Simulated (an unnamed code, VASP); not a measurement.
# Si3NiP4 in two plane-wave programs, part 2 of 2

Aim: how closely do two programs agree when they are given the same cell, functional and k mesh? The cell is taken from a series of runs on this material, whose earlier steps may have relaxed, scaled, displaced or heated it; both programs get it as it stands.

VASP 6.6.1 and the unnamed code.

So far: Set-up; VASP: relaxation of cell and atoms, BLYP with D3(BJ).

### 3. The unnamed code: relaxation of cell and atoms, BLYP with D3(BJ)

Level of this step: the unnamed code beside VASP: Kohn-Sham DFT, plane waves, BLYP with D3(BJ) (unnamed code).

The unnamed code runs on its default PAW (the set named soft_2) files.

The same cell, functional (in two slightly different forms), mesh and smearing now go to the unnamed code, which takes its cutoff from its data sets.

The input, input.yaml:

```yaml
crystal:
  lattice:
    - [-2.5799, 2.5799, 5.175]
    - [2.5799, -2.5799, 5.175]
    - [2.5799, 2.5799, -5.175]
  atoms:
    - { symbol: Si, position: [0.5, 0.5, 0.0] }
    - { symbol: Si, position: [0.25, 0.75, 0.5] }
    - { symbol: Si, position: [0.75, 0.25, 0.5] }
    - { symbol: Ni, position: [0.0, 0.0, 0.0] }
    - { symbol: P, position: [0.6386, 0.1242, 0.0] }
    - { symbol: P, position: [0.8758, 0.8758, 0.5144] }
    - { symbol: P, position: [0.1242, 0.6386, 0.0] }
    - { symbol: P, position: [0.3614, 0.3614, 0.4856] }
kpoints:
  mp_grid: { grid: [8, 8, 8] }
hamiltonian:
  xc: blyp
  dispersion: d3bj
scf:
  occupations: { method: gaussian, width: 0.01 }
output:
  forces: true
  stress: true
  eigenvalues: true
relax:
  adjacent_minimum: "off"
  f_tol: 0.005
  max_steps: 60
  cell: { stress_tol: 0.03 }
```

The run is started by

```sh
> dft run input.yaml --threads 8 --pin off --max-ram 16384MiB --backend cpu --events-out ev --progress --plain --runs-dir out
```

Numbers of over 12 decimals in the logs are rounded to 6 here.

Log:

```text
Engine: dft, x86_64-unknown-linux-gnu
Pseudopotentials: kind: paw
Pseudopotential: Si, paw, valence charge 4, recommended cutoff 420 eV (normal), Si.paw
Pseudopotential: Ni, paw, valence charge 18, recommended cutoff 420 eV (normal), Ni.paw
Pseudopotential: P, paw, valence charge 5, recommended cutoff 420 eV (normal), P.paw
Functional definition: BLYP
  parameter beta = 0.0042
  parameter a = 0.04918
  parameter b = 0.132
  parameter c = 0.2533
  parameter d = 0.349
  exchange = b88_x(beta = beta)
  correlation = lyp_c(a = a, b = b, c = c, d = d)
Crystal: 8 atoms, lattice volume = 137.777 Å³
Basis set: ecut = 420 eV, 2705 PW (Γ), exchange–correlation on 90×90×90 points (8 copies of the dense FFT grid, shifted against one another)
Bands: 33, of which v1, the nominal top of the filled ones, is band 25 counted from 1 (24 counted from 0)
Symmetry: 8 space group operations
Space group: I-42m (ITA 121), of the structure as read, at distance tolerance 5.2e-5 Å
k-points: 59 of 512 (time reversal used)
Non-local potential: Si, projectors of the file, l = 0: 2, l = 1: 2, l = 2: 2
Non-local potential: Ni, projectors of the file, l = 0: 3, l = 1: 2, l = 2: 3, l = 3: 1
Non-local potential: P, projectors of the file, l = 0: 2, l = 1: 2, l = 2: 2
PAW form: soft (Blöchl's): semilocal exchange-correlation on the pseudo side does not see the compensation charge
PAW frozen core: Si, regenerated for the run's functional, and the local potential with it (the file was generated under x = pbe(κ = 0.804, μ = 0.219515), c = pbe(β = 0.066725))
PAW frozen core: Ni, regenerated for the run's functional, and the local potential with it (the file was generated under x = pbe(κ = 0.804, μ = 0.219515), c = pbe(β = 0.066725))
PAW frozen core: P, regenerated for the run's functional, and the local potential with it (the file was generated under x = pbe(κ = 0.804, μ = 0.219515), c = pbe(β = 0.066725))
PAW one-centre angular grid: Si, 110 points (default); XC on 64 Gauss nodes
PAW one-centre angular grid: Ni, 590 points (default); XC on 64 Gauss nodes
PAW one-centre angular grid: P, 110 points (default); XC on 64 Gauss nodes
Initial density: superposition of atomic densities (neutral atoms: chi_scale 0, normalization atom), corrected by the library's trained network
Initial wavefunctions: pseudopotential atomic-orbital guess
Functional: x = b88, c = lyp
SCF iter   1: F=—  HF=-10813.904594 eV  |F-HF|=—  |Δ(HF+E_count)|=         —  Δρ=1.48e-2  dr2=3.22e-1  ethr=1.77e-3  ⟨swp⟩=9.3  Hψ=11526  notcnv=0
preconditioner: auto → Resta (q_TF=auto, 2.304 Å⁻¹)  ε∞=7.3  [insulator: Δε(μ)=0.543 eV  Ē_g=8.177 eV  σ=0.010 eV  W_gap=1.00  n_scr=30 (ndim 8)  ℏωp=20.5 eV  f_vac=0.000  D(μ)=0.00/eV (n_scr^D=0)  ε∞_Penn≈7.3]
SCF iter   2: F=—  HF=-10813.852794 eV  |F-HF|=—  |Δ(HF+E_count)|=   5.18e-2  Δρ=4.94e-3  dr2=5.22e-2  ethr=6.43e-4  ⟨swp⟩=2.2  Hψ=2870  notcnv=0  defer=145
SCF iter   3: F=—  HF=-10813.836536 eV  |F-HF|=—  |Δ(HF+E_count)|=   1.63e-2  Δρ=2.50e-3  dr2=1.13e-2  ethr=1.04e-4  ⟨swp⟩=2.7  Hψ=3210  notcnv=0  defer=147
SCF iter   4: F=—  HF=-10813.834331 eV  |F-HF|=—  |Δ(HF+E_count)|=   2.21e-3  Δρ=4.49e-4  dr2=3.24e-4  ethr=2.26e-5  ⟨swp⟩=3.8  Hψ=3554  notcnv=0  defer=147
SCF iter   5: F=—  HF=-10813.834430 eV  |F-HF|=—  |Δ(HF+E_count)|=   9.98e-5  Δρ=1.99e-4  dr2=3.87e-5  ethr=6.48e-7  ⟨swp⟩=2.0  Hψ=3070  notcnv=0  defer=147
SCF iter   6: F=—  HF=-10813.834448 eV  |F-HF|=—  |Δ(HF+E_count)|=   1.78e-5  Δρ=3.33e-5  dr2=9.90e-7  ethr=7.74e-8  ⟨swp⟩=2.5  Hψ=2990  notcnv=0  defer=147
SCF iter   7: F=-10813.834449 eV  HF=-10813.834449 eV  |F-HF|=2.88e-8  |Δ(HF+E_count)|=   3.14e-7  Δρ=6.40e-6  dr2=4.66e-8  ethr=2.00e-10  ⟨swp⟩=13.3  Hψ=11289  notcnv=0
SCF 1 converged in 7 iterations: F = -10813.834449 eV  dr2 = 4.66e-8
  greatest PAW one-centre occupation: 1.001 electrons in one spin orbital (limit 2), on the Ni atom at site 3 (counted from 0), in its partial waves of l = 1
relax step   1: F+E_penalty+E_count = -10813.83444851 eV  Δ(F+E_penalty+E_count) = +0.000e0 eV  max|allowed force component| = 9.202e-2 eV/Å  Δτ_max = 0.0000 Å  P = -0.842 GPa  Ω = 137.777 Å³  (7 SCF iters, dr2 threshold 1.00e-7 eV, accepted)
[...]
relax step   3: F+E_penalty+E_count = -10813.83884821 eV  Δ(F+E_penalty+E_count) = -6.302e-4 eV  max|allowed force component| = 5.120e-4 eV/Å  Δτ_max = 0.0018 Å  P = +0.016 GPa  Ω = 136.657 Å³  energy of the carried Pulay correction = +2.544e-4 eV  (6 SCF iters, dr2 threshold 2.96e-7 eV, accepted)
[...]
relax step   4: F+E_penalty+E_count = -10813.83860893 eV  Δ(F+E_penalty+E_count) = +2.393e-4 eV  max|allowed force component| = 5.222e-4 eV/Å  Δτ_max = 0.0000 Å  P = +0.013 GPa  Ω = 136.657 Å³  stress off target by 2.31e-2 GPa  SCF on the basis re-selected at this cell (its energy is not comparable with the rows above)  (8 SCF iters)
basis re-selected at this cell: Δ(F+E_penalty+E_count) = +2.393e-4 eV, ΔP = -0.003 GPa vs the last step (what re-selecting the basis moved, of the pressure what is left beyond the Pulay correction that the steps carried, after the strain that the cell walked since its last selection, with what the two solves' SCF thresholds leave and, on support functions, any second-order correction that the steps lacked; it is no m [...]
SCF converged after 8 iterations
Free energy (F): -10813.838609 eV
Harris-Foulkes:  -10813.838609 eV  (|F-HF|=7.28e-12)
Internal energy: -10813.838609 eV  (E = F + TS)
E sigma→0 (E₀):  -10813.838609 eV
Fermi energy:    9.650048 eV
--- Per-component energies (eV) ---
  E_band       = -351.353335
  E_kinetic    = 704.217325
  E_local      = -6217.288002  (includes V_loc(G=0)·N_el)
  E_nonlocal   = 850.319041
  E_hartree    = 2681.894230
  E_xc         = -493.374632
  E_vxc        = -486.676323  (∫ρ·V_xc dr)
  E_paw        = -5493.258758  (= ΣΔE_a)
  E_vpaw       = -565.714267  (= ΣTr[D̂ρ^β])
  E_aug_tail   = 0.000444  (compensation charges beyond the density's cutoff)
  E_ewald      = -2839.721580
  E_disp       = -6.739500  (pairwise vdW)
  E_core_change = 0.112823  (= ΣΔE_core)
  E_smearing   = -0.000000  (= −TS)
  E_closure    = -0.000000  (closes the sum)
  Σ components = -10813.838609   (vs F -10813.838609, Δ=0.00e0)
--- Forces (eV/Å), atoms counted from 1 ---
  atom   1  Si     0.00000000     0.00000000    -0.00000000
  atom   2  Si     0.00000000    -0.00000000     0.00000000
  atom   3  Si     0.00000000     0.00000000     0.00000000
  atom   4  Ni     0.00000000     0.00000000     0.00000000
  atom   5  P     -0.00026260     0.00026260    -0.00052216
  atom   6  P      0.00026260     0.00026260     0.00052216
  atom   7  P      0.00026260    -0.00026260    -0.00052216
  atom   8  P     -0.00026260    -0.00026260     0.00052216
  max |Σ_I F_I| component: 5.50e-17 eV/Å
--- Stress (GPa, compression-positive) ---
        0.023101       0.000000       0.000000
       -0.000000       0.023101      -0.000000
       -0.000000      -0.000000      -0.008106
  P = ⅓ Tr σ = 0.0127 GPa (0.127 kbar)
--- Band table (eV; the first three rows and the last of 59) ---
  k-point 0: bands = [... 21 lower, 7.8490, 9.0583, 9.4432, 9.4432, 10.0432, 10.2541, 11.6248, 11.6248, ... 4 higher]
  k-point 1: bands = [... 21 lower, 7.8568, 8.6732, 8.8982, 9.4115, 10.1103, 11.0704, 11.6637, 11.7980, ... 4 higher]
  k-point 2: bands = [... 21 lower, 7.8706, 8.1505, 8.4558, 9.3482, 10.3474, 11.5176, 11.7294, 12.0897, ... 4 higher]
  k-point 58: bands = [... 21 lower, 7.2683, 8.4981, 8.4981, 8.5575, 9.8568, 9.9798, 9.9798, 10.2128, ... 4 higher]
--- Relaxed structure (3 steps of the walk, 3 accepted, 1 SCFs on fresh bases) ---
  F+E_penalty+E_count = -10813.83860893 eV   max|allowed force component| = 5.222e-4 eV/Å   (the final SCF, on the basis selected at the relaxed cell)
  cell:  # Å, volume = 136.6569 Å³
    - [-2.572828, 2.572828, 5.161192]
    - [2.572828, -2.572828, 5.161192]
    - [2.572828, 2.572828, -5.161192]
  atoms:
    - { symbol: Si, position: [0.5, 0.5, 1.6018635280476478e-19] }
    - { symbol: Si, position: [0.250000, 0.75, 0.5] }
    - { symbol: Si, position: [0.75, 0.250000, 0.5] }
    - { symbol: Ni, position: [0, 0, 0] }
    - { symbol: P, position: [0.638350, 0.123357, 0.0] }
    - { symbol: P, position: [0.876643, 0.876643, 0.514993] }
    - { symbol: P, position: [0.123357, 0.638350, 0.0] }
    - { symbol: P, position: [0.361650, 0.361650, 0.485007] }
```

Wall time 22 s (8 threads of Intel Xeon at 2.70GHz, shared host); peak memory 0.75 GiB.

### 4. Differences

Known differences besides the potentials themselves: the data sets hold 50 valence electrons in the unnamed code (on its default PAW (the set named soft_2) files) and 42 in VASP; the cutoff is 420 eV in the unnamed code and 600 eV in VASP; the unnamed code makes its cores anew for this functional, VASP keeps those of its PBE data sets; VASP's log shows a relativistic correction to its local exchange, the unnamed code's none; the unnamed code adds a Pulay correction to the stress that steers its cell, VASP none. Total energies have different zeros and are not compared.

Both answers:

```csv
quantity,unnamed code,VASP,difference
volume (Å³),136.66,136.86,-0.15 %
"edge a after relaxation, in the typed setting (Å)",6.315,6.316,-0.03 %
```

### 5. VASP: relaxation of cell and atoms, PBE with D3(BJ)

The relaxed volume is the usual yardstick between codes: in a stiff, nearly cubic crystal its relative difference is about their pressure difference at one cell divided by the bulk modulus.

The input, INCAR:

```
SYSTEM = Si3NiP4
PREC = Accurate
ENCUT = 600
EDIFF = 1E-07
NELM = 120
ISMEAR = 0
SIGMA = 0.01
LREAL = .FALSE.
ALGO = Normal
GGA = PE
IVDW = 12
NBANDS = 29
LASPH = .TRUE.
LORBIT = 11
LWAVE = .FALSE.
LCHARG = .FALSE.
ISIF = 3
IBRION = 2
NSW = 80
EDIFFG = -0.005
GGA_COMPAT = .FALSE.
NELMIN = 4
EFERMI = MIDGAP
KPAR = 2
```

The input, POSCAR:

```
Si3NiP4
1.0
   -2.5799000000      2.5799000000      5.1750000000
    2.5799000000     -2.5799000000      5.1750000000
    2.5799000000      2.5799000000     -5.1750000000
Si Ni P
3 1 4
Direct
    0.5000000000      0.5000000000      0.0000000000
    0.2500000000      0.7500000000      0.5000000000
    0.7500000000      0.2500000000      0.5000000000
    0.0000000000      0.0000000000      0.0000000000
    0.6386000853      0.1241999147      0.0000000000
    0.8758000853      0.8758000853      0.5144001705
    0.1241999147      0.6386000853      0.0000000000
    0.3613999147      0.3613999147      0.4855998295
```

The input, KPOINTS:

```
Automatic mesh
0
Gamma
8 8 8
0 0 0
```

Potentials, in the order of the species: Si, Ni and P (PBE family, release 64).

The run is started by

```sh
> mpirun -np 2 vasp_std
```

Log:

```text
[banner, memory and clock lines left out]
running    2 mpi-ranks, on    1 nodes
[...]
LDA part: xc-table for (Slater+PW92), standard interpolation
 POSCAR, INCAR and KPOINTS ok, starting setup
[...]
entering main loop
       N       E                     dE             d eps       ncg     rms          rms(c)
DAV:   1     0.238384272456E+03    0.23838E+03   -0.18744E+04  3422   0.146E+03
DAV:   2    -0.211296127028E+02   -0.25951E+03   -0.24728E+03  3602   0.286E+02
DAV:   3    -0.461576157070E+02   -0.25028E+02   -0.24401E+02  4346   0.935E+01
DAV:   4    -0.470775602185E+02   -0.91994E+00   -0.91272E+00  4523   0.178E+01
[...]
DAV:  17    -0.453093944712E+02    0.20589E-05   -0.48750E-06  4876   0.276E-02    0.442E-03
DAV:  18    -0.453093943167E+02    0.15448E-06   -0.12031E-06  4604   0.981E-03    0.121E-03
DAV:  19    -0.453093943254E+02   -0.86902E-08   -0.93241E-08  2426   0.238E-03
   1 F= -.48360097E+02 E0= -.48360097E+02  d E =-.483601E+02
[... from here on, the cycles between the ionic steps are left out ...]
   2 F= -.48362860E+02 E0= -.48362860E+02  d E =-.276263E-02
   3 F= -.48364152E+02 E0= -.48364152E+02  d E =-.405448E-02
   4 F= -.48364559E+02 E0= -.48364559E+02  d E =-.407659E-03
   5 F= -.48364570E+02 E0= -.48364570E+02  d E =-.417712E-03
[...]
reached required accuracy - stopping structural energy minimisation
```

Parts of OUTCAR (step 5):

```text
 Edisp (eV)   -3.07611

 Edisp (eV)   -3.07560

  Total      -0.00412    -0.00412     0.02364     0.00000     0.00000     0.00000
  in kB      -0.04833    -0.04833     0.27708     0.00000     0.00000     0.00000
  external pressure =        0.06 kB  Pullay stress =        0.00 kB

 POSITION                                       TOTAL-FORCE (eV/Angst)
 -----------------------------------------------------------------------------------
      0.00000      0.00000      5.15965        -0.000000      0.000000      0.000000
      2.57379     -0.00000      2.57983        -0.000000     -0.000000      0.000000
     -0.00000      2.57379      2.57983        -0.000000      0.000000      0.000000
     -0.00000      0.00000      0.00000        -0.000000      0.000000     -0.000000
     -1.32836      1.32836      3.93283        -0.000488      0.000488      0.002873
      1.32836      1.32836      6.38648         0.000488      0.000488     -0.002873
      1.32836     -1.32836      3.93283         0.000488     -0.000488      0.002873
      1.24543      1.24543      1.22683        -0.000488     -0.000488     -0.002873
 -----------------------------------------------------------------------------------
    total drift:                                0.000001      0.000001      0.000002

  FREE ENERGIE OF THE ION-ELECTRON SYSTEM (eV)
  ---------------------------------------------------
  free  energy   TOTEN  =       -48.3645695368 eV

  energy  without entropy=      -48.3645695368  energy(sigma->0) =      -48.36456954

[... 2 parts as in an earlier step ...]

[... 2 further parts left out ...]
[key lines of the parts left out:]
E-fermi :   7.6625
```

### 6. The unnamed code: relaxation of cell and atoms, PBE with D3(BJ)

The same cell, functional, mesh and smearing now go to the unnamed code, which takes its cutoff from its data sets.

The cell is taken from a series of runs on this material, whose earlier steps may have relaxed, scaled, displaced or heated it; both programs get it as it stands.

Changes to input.yaml since step 3:

```diff
@@ -17,3 +17,3 @@
 hamiltonian:
-  xc: blyp
+  xc: pbe
   dispersion: d3bj
```

The run is started by

```sh
> dft run input.yaml --threads 8 --pin off --max-ram 16384MiB --backend cpu --events-out ev --progress --plain --runs-dir out
```

Log:

```text
[...]
Crystal: 8 atoms, lattice volume = 137.777 Å³
Basis set: ecut = 420 eV, 2705 PW (Γ), exchange–correlation on 90×90×90 points (8 copies of the dense FFT grid, shifted against one another)
Bands: 33, of which v1, the nominal top of the filled ones, is band 25 counted from 1 (24 counted from 0)
Symmetry: 8 space group operations
[...]
k-points: 59 of 512 (time reversal used)
[...]
- [2.574344, 2.574344, -5.164005]
  atoms:
    - { symbol: Si, position: [0.5, 0.5, 0] }
    - { symbol: Si, position: [0.250000, 0.75, 0.5] }
    - { symbol: Si, position: [0.75, 0.250000, 0.5] }
    - { symbol: Ni, position: [0, 0, 0] }
    - { symbol: P, position: [0.639464, 0.122968, 0.0] }
    - { symbol: P, position: [0.877032, 0.877032, 0.516496] }
    - { symbol: P, position: [0.122968, 0.639464, 0.0] }
    - { symbol: P, position: [0.360536, 0.360536, 0.483504] }
[key lines of the parts left out:]
SCF converged after 6 iterations
Free energy (F): -10774.997757 eV
Fermi energy:    9.111779 eV
P = ⅓ Tr σ = 0.0141 GPa (0.141 kbar)
```

The job ended after 21 s (8 threads of Intel Xeon at 2.70GHz, shared host; peak memory 0.76 GiB).

### 7. Side by side

What differs besides the data sets and the points named for the pairs above, as far as they apply: the data sets hold 50 valence electrons in the unnamed code (on its default PAW (the set named soft_2) files) and 42 in VASP. Total energies have different zeros and are not compared.

Compared:

```csv
quantity,unnamed code,VASP,difference
volume (Å³),136.89,136.72,+0.13 %
"edge a after relaxation, in the typed setting (Å)",6.318,6.314,+0.06 %
```

### 8. What came out

| Quantity | Value |
| --- | --- |
| difference in volume (relaxation of cell and atoms, BLYP with D3(BJ)) | -0.15 % |
| difference in volume (relaxation of cell and atoms, PBE with D3(BJ)) | 0.13 % |

The difference in volume is -0.15 % (relaxation of cell and atoms, BLYP with D3(BJ)), within the 1.2 % picked in this series as the mark of a large difference, as far as the stopping tolerances let one tell. The data sets hold unlike numbers of valence electrons (50 in the unnamed code and 42 in VASP), so part of the differences may come from the potentials. 2 further pairs of this series are not shown here. Such differences can come from data sets, numerical settings and the points named under the comparisons, not from the functional's error against experiment.

[Lines on the potential files, build, host, timing and source positions are cut from VASP's logs without a mark.]

[Logs are printed without paths, hosts, clocks, repeated set-up lines and the standing remarks that a program may print on its own settings, such as how far it seeks lower states.]

[Hosts, paths, dates, database ids (printed as entryN), source tags and the programs' standing remarks are cut or masked in the printed files.]

[VASP runs that did not converge can be left out without a line of their own.]
